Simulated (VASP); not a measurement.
# HgPd (P4/mmm) in VASP: notebook, part 2 of 2

VASP 6.6.1.

## (3) Vibrations by perturbation theory, PBEsol

This run uses another cell than the first one, of 16.96 Å³/atom.

INCAR reads:

```
SYSTEM = HgPd
ALGO = Normal
EDIFF = 1E-8
ENCUT = 520
GGA = PS
IBRION = 8
ISIF = 2
ISMEAR = -1
LASPH = .TRUE.
LCHARG = .TRUE.
LREAL = .FALSE.
LWAVE = .FALSE.
NBANDS = 18
NELM = 60
NSW = 1
PREC = Accurate
SIGMA = 0.15
```

KPOINTS reads:

```
k-points
0
G
  14 14 12
  0 0 0
```

POSCAR reads:

```
HgPd
1.0
    3.0240462000      0.0000000000      0.0000000000
    0.0000000000      3.0240462000      0.0000000000
    0.0000000000      0.0000000000      3.7097559624
Hg Pd
1 1
Direct
    0.0000000000      0.0000000000      0.0000000000
    0.5000000000      0.5000000000      0.5000000000
```

Potentials or basis: VASP PAW PBE potentials, release 64 (Hg, Pd).

Run with:

```sh
cat potpaw_PBE.64/Hg/POTCAR potpaw_PBE.64/Pd/POTCAR > POTCAR
mpirun -np 1 vasp_std > vasp.out
```

OUTCAR:

```text
SYSTEM = HgPd
   EDIFF = 1E-8
   ENCUT = 520
   GGA = PS
   IBRION = 8
   ISIF = 2
   ISMEAR = -1
   LASPH = .TRUE.
   LREAL = .FALSE.
   NELM = 60
   NSW = 1
   PREC = Accurate

 ion  position               nearest neighbor table
   1  0.000  0.000  0.000-   2 2.83   2 2.83   2 2.83   2 2.83   2 2.83   2 2.83   2 2.83   2 2.83

   2  0.500  0.500  0.500-   1 2.83   1 2.83   1 2.83   1 2.83   1 2.83   1 2.83   1 2.83   1 2.83

  LATTYP: Found a simple tetragonal cell.
 ALAT       =     3.0240462000
 C/A-ratio  =     1.2267524095

  Lattice vectors:

 A1 = (   3.0240462000,   0.0000000000,   0.0000000000)
 A2 = (   0.0000000000,   3.0240462000,   0.0000000000)
 A3 = (   0.0000000000,   0.0000000000,   3.7097559624)

Analysis of symmetry for initial positions (statically):
=====================================================================
 Subroutine PRICEL returns:
 Original cell was already a primitive cell.

 Routine SETGRP: Setting up the symmetry group for a
 simple tetragonal supercell.

 Subroutine GETGRP returns: Found 16 space group operations
 (whereof 16 operations were pure point group operations)
 out of a pool of 16 trial point group operations.

The static configuration has the point symmetry D_4h.

Analysis of symmetry for dynamics (positions and initial velocities):
=====================================================================
 Subroutine PRICEL returns:
 Original cell was already a primitive cell.

 Routine SETGRP: Setting up the symmetry group for a
 simple tetragonal supercell.

 Subroutine GETGRP returns: Found 16 space group operations
 (whereof 16 operations were pure point group operations)
 out of a pool of 16 trial point group operations.

The dynamic configuration has the point symmetry D_4h.

 Subroutine INISYM returns: Found 16 space group operations
 (whereof 16 operations are pure point group operations),
 and found     1 'primitive' translations

----------------------------------------------------------------------------------------

                                     Primitive cell

  volume of cell :      33.9252

  direct lattice vectors                    reciprocal lattice vectors
     3.024046200  0.000000000  0.000000000     0.330682779  0.000000000  0.000000000
     0.000000000  3.024046200  0.000000000     0.000000000  0.330682779  0.000000000
     0.000000000  0.000000000  3.709755962     0.000000000  0.000000000  0.269559510

  length of vectors
     3.024046200  3.024046200  3.709755962     0.330682779  0.330682779  0.269559510

  position of ions in fractional coordinates (direct lattice)
     0.000000000  0.000000000  0.000000000
[... 127 lines left out ...]

 E-fermi :   6.7465     XC(G=0): -12.7274

 val. band max:        6.7244358521   @ k =   0.4286   0.1429   0.5000
 cond. band min:       6.7488741649   @ k =   0.3571   0.0714   0.4167
 fundamental gap:      0.0244383128
 Fermi energy:         6.7465415674

 k-point     1 :       0.0000    0.0000    0.0000
  band No.  band energies     occupation
      1      -3.0183      2.00000
      2      -1.8015      2.00000
      3      -1.5015      2.00000
      4      -0.1998      2.00000
      5      -0.1998      2.00000
      6       0.2992      2.00000
[... 481 lines left out ...]
      5      -0.4764      2.00000
      6       1.0266      2.00000
[... 10 lines left out ...]
     17      19.9229      0.00000
     18      20.5669      0.00000

 [... further k-points ...]

------------------------ aborting loop because EDIFF is reached ----------------------------------------

  FORCE on cell =-STRESS in cart. coord.  units (eV):
  Direction    XX          YY          ZZ          XY          YZ          ZX
  --------------------------------------------------------------------------------------
  -------------------------------------------------------------------------------------
  Total        0.2057307      0.2057307      0.2324223      0.0000000      0.0000000     -0.0000000
  in kB        9.7159998      9.7159998     10.9765575      0.0000000      0.0000000     -0.0000000
  external PRESSURE =      10.1361857 kB  Pullay stress =       0.0000000 kB

 VOLUME and BASIS-vectors are now :
 -----------------------------------------------------------------------------
  energy-cutoff  :      520.00
  volume of cell :       33.93
      direct lattice vectors                 reciprocal lattice vectors
     3.024046200  0.000000000  0.000000000     0.330682779  0.000000000  0.000000000
     0.000000000  3.024046200  0.000000000     0.000000000  0.330682779  0.000000000
     0.000000000  0.000000000  3.709755962     0.000000000  0.000000000  0.269559510

 POSITION                                       TOTAL-FORCE (eV/Angst)
 -----------------------------------------------------------------------------------
      0.00000      0.00000      0.00000         0.000000      0.000000      0.000000
      1.51202      1.51202      1.85488         0.000000      0.000000      0.000000
 -----------------------------------------------------------------------------------
    total drift:                                0.000000      0.000000     -0.000000

  FREE ENERGIE OF THE ION-ELECTRON SYSTEM (eV)
  ---------------------------------------------------
  free  energy   TOTEN  =        -7.0034699419 eV

  energy  without entropy=       -6.9606435728  energy(sigma->0) =       -6.98205676

[... ionic steps 2 to 3 ...]

--------------------------------------- Ionic step        4  -------------------------------------------

------------------------ aborting loop because EDIFF is reached ----------------------------------------
[... 11 lines left out ...]
[... ionic steps 8 to 8 ...]

--------------------------------------- Ionic step        9  -------------------------------------------

 Free energy of the ion-electron system (eV)
  ---------------------------------------------------
  ---------------------------------------------------
  free energy    TOTEN  =        -0.26306971 eV

  energy without entropy =       -0.26306971

------------------------ aborting loop because EDIFF is reached ----------------------------------------

 INTERNAL STRAIN TENSOR  FOR ION    2  DIRECTION 3   (eV/Angst):
 -----------------------------------------------------------------------------
     0.00847  0.00000  0.00000
     0.00000  0.00847  0.00000
     0.00000  0.00000 -0.00148

 INTERNAL STRAIN TENSOR FOR ION    2 for displacements in x,y,z  (eV/Angst):
          X           Y           Z          XY          YZ          ZX
  --------------------------------------------------------------------------------
  x     0.00000     0.00000     0.00000     0.00000     0.00000     0.00000
  y     0.00000     0.00000     0.00000     0.00000     0.00000     0.00000
  z     0.00000     0.00000     0.00000     0.00000     0.00000     0.00000

 SECOND DERIVATIVES (NOT SYMMETRIZED)
 ------------------------------------
               1X          1Y          1Z          2X          2Y          2Z
  1X    -4.288136    0.000000    0.000000    4.288136    0.000000    0.000000
  1Y     0.000000   -4.288136    0.000000    0.000000    4.288136    0.000000
  1Z     0.000000    0.000000   -7.411916    0.000000   -0.000000    7.411916
  2X     4.285999    0.000000    0.000000   -4.285999    0.000000    0.000000
  2Y     0.000000    4.285999    0.000000    0.000000   -4.285999    0.000000
  2Z     0.000000   -0.000000    7.411514   -0.000000    0.000000   -7.411514

 Eigenvectors and eigenvalues of the dynamical matrix
 ----------------------------------------------------

   1 f  =    5.104089 THz    32.069939 2PiTHz  170.254094 cm-1    21.108808 meV
             X         Y         Z           dx          dy          dz
      0.000000  0.000000  0.000000    -0.000000    0.000000   -0.588766
      1.512023  1.512023  1.854878     0.000000   -0.000000    0.808303
[... 21 lines left out ...]
   6 f/i=    0.000461 THz     0.002893 2PiTHz    0.015361 cm-1     0.001905 meV
             X         Y         Z           dx          dy          dz
      0.000000  0.000000  0.000000     0.724672    0.357916   -0.000000
      1.512023  1.512023  1.854878     0.527967    0.260763   -0.000000

--------------------------------------------------------------------------------------------------------

 ELASTIC MODULI CONTR FROM IONIC RELAXATION (kBar)
 Direction    XX          YY          ZZ          XY          YZ          ZX
 --------------------------------------------------------------------------------
 XX           0.0000      0.0000      0.0000      0.0000      0.0000      0.0000
 YY           0.0000      0.0000      0.0000      0.0000      0.0000      0.0000
 ZZ           0.0000      0.0000      0.0000      0.0000      0.0000      0.0000
 XY           0.0000      0.0000      0.0000      0.0000      0.0000      0.0000
 YZ           0.0000      0.0000      0.0000      0.0000      0.0000      0.0000
 ZX           0.0000      0.0000      0.0000      0.0000      0.0000      0.0000
 --------------------------------------------------------------------------------
```

stdout:

```text
POSCAR found type information on POSCAR HgPd
 POSCAR found :  2 types and       2 ions
 scaLAPACK will be used
 -----------------------------------------------------------------------------
|                                                                             |
|                                                                             |
|     You enforced a specific xc type in the INCAR file but a different       |
|     I HOPE YOU KNOW WHAT YOU ARE DOING!                                     |
|                                                                             |
 -----------------------------------------------------------------------------

 LDA part: xc-table for (Slater+PW92), standard interpolation
 POSCAR, INCAR and KPOINTS ok, starting setup
 FFT: planning ... GRIDC
 FFT: planning ... GRID_SOFT
 FFT: planning ... GRID
 WAVECAR not read
 entering main loop
 Linear response reoptimize wavefunctions to high precision
 Linear response DOF=           4
 Linear response progress:
 first order change of Fermi-energy  -0.26965E-03
 force on displaced ion       1 direction 1 :  -4.288   0.000   0.000
 Linear response progress:
 first order change of Fermi-energy  -0.36106E-03
 force on displaced ion       1 direction 3 :   0.000   0.000  -7.412
 Linear response progress:
 first order change of Fermi-energy   0.11849E-02
 force on displaced ion       2 direction 1 :  -4.286   0.000   0.000
 Linear response progress:
 first order change of Fermi-energy   0.88930E-03
 force on displaced ion       2 direction 3 :  -0.000  -0.000  -7.412
 Linear response finished
```

It took 15 min on 1 thread of Intel Xeon Platinum 8259CL at 2.50GHz (Skylake/Cascade Lake), shared host; peak memory 0.65 GiB.

What came out:

```yaml
Highest_phonon_frequency_at_Γ: 170 cm⁻¹
```

Phonon frequencies in cm⁻¹ (negative: imaginary):
```
              q point        frequencies
(0.000, 0.000, 0.000)  0 0 0 129 129 170
```

Caveat: the cell stands under pressure or tension, which shifts response properties; the PAW data sets were made with another functional, which shifts forces and pressure a little; spin-orbit coupling is left out, which moves the levels of the heavy elements.
